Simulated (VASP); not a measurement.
Set up this calculation in VASP 6.6.1, as the native input.

- Task: single point
- Functional: PBE
- Potentials or basis: VASP PAW PBE potentials, release 64 (Zn, Pt)
- Cutoff: 520 eV
- k mesh: 14 × 14 × 12
- Occupations: gaussian, width 0.1 eV
- Spin: no spin polarisation
- Dipole correction: no
- Further INCAR settings: ALGO = Normal; EDIFF = 1e-07; NBANDS = 18

The structure of ZnPt lies in POSCAR:

```
ZnPt
1.0
    2.8773167709      0.0000000000      0.0000000000
    0.0000000000      2.8773167709      0.0000000000
    0.0000000000      0.0000000000      3.5253219823
Zn Pt
1 1
Direct
    0.5000000000      0.5000000000      0.5000000000
    0.0000000000      0.0000000000      0.0000000000
```

The input as run:

INCAR

```
SYSTEM = ZnPt
ALGO = Normal
EDIFF = 1E-7
ENCUT = 520
GGA = PE
ISIF = 2
ISMEAR = 0
LASPH = .True.
LCHARG = .False.
LREAL = .False.
LWAVE = .False.
NBANDS = 18
NELM = 100
PREC = Accurate
SIGMA = 0.1
```

KPOINTS

```
k-points
0
Gamma
  14 14 12
  0 0 0
```

Potentials or basis: VASP PAW PBE potentials, release 64 (Zn, Pt).

Run with:

```sh
$ cat potpaw_PBE.64/Zn/POTCAR potpaw_PBE.64/Pt/POTCAR > POTCAR
$ mpirun -np 1 vasp_std > vasp.out
```

It gave:

```
Pressure               : 0.3 GPa
Band gap on the k mesh : none (metal or under the smearing width)
```

Run time: 84 s on 1 thread of Intel(R) Xeon(R) Platinum 8259CL CPU @ 2.50GHz (Skylake/Cascade Lake) (shared host), peak memory 0.25 GiB.
